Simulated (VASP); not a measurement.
# SmSb under changes of volume

One of the cells (31.398 Å³/atom); the others are scaled copies at fixed shape and fractional positions:

```xyz
2
Lattice="0.0000 3.1548 3.1548 3.1548 0.0000 3.1548 3.1548 3.1548 0.0000" Properties=species:S:1:pos:R:3 pbc="T T T"
Sm    3.1548    3.1548    3.1548
Sb    0.0000    0.0000    0.0000
```

| Quantity | Value |
| --- | --- |
| Program | VASP 6.6.1 |
| Functional | PBE |
| Potentials or basis | VASP PAW PBE potentials, release 64 (Sm, Sb) |
| Cutoff | 520 eV |
| k mesh | 7 × 7 × 7 |
| Occupations | fermi-dirac, width 0.05 eV |
| Spin | collinear spin, ferromagnetic start |
| Starting moments | [5.0, 0.0] μB |

| volume (Å³/atom) | energy over the lowest point (meV/atom) | pressure (GPa) | moment (μB per cell) |
| --- | --- | --- | --- |
| 28.935 | ? | ? | ? |
| 29.551 | 62.95 | 6.2 | 5.36 |
| 30.166 | 41.80 | 4.9 | 5.36 |
| 31.398 | 13.15 | 2.7 | 5.37 |
| 32.013 | 4.81 | 1.7 | 5.37 |
| 32.629 | 0.00 | 0.8 | 5.38 |

**Question.** What does the run at 28.935 Å³/atom give?

**Answer.** Energy over the lowest point 89.30 meV/atom; pressure 7.6 GPa; moment 5.35 μB per cell.

Worked out: A Birch-Murnaghan fit of order 3 (a polynomial in V^(-2/3)) to the other rows has its minimum at 33.28 Å³/atom, just outside them, with B0 = V·E''(V) = 40 GPa and B' = 4.2. It gives 89.33 meV/atom at 28.935 Å³/atom, against the run's 89.30, and -dE/dV = 7.6 GPa, against 7.6. 

Energies are extrapolated to zero smearing.

Caveats: the magnetic or orbital state may not be the lowest; without U or exact exchange the f levels are misplaced, which can shift volumes.

Timing: 6 timed runs behind this (PBE equation of state; inputs of 2 atoms) took 84 s to 2.5 min of wall time each (median 2.1 min), on one MPI rank of Intel Xeon Platinum 8488C (Sapphire Rapids). Launch command: `mpirun -np 1 vasp_std > vasp.out`. The hosts were shared with other jobs, which can slow a run.
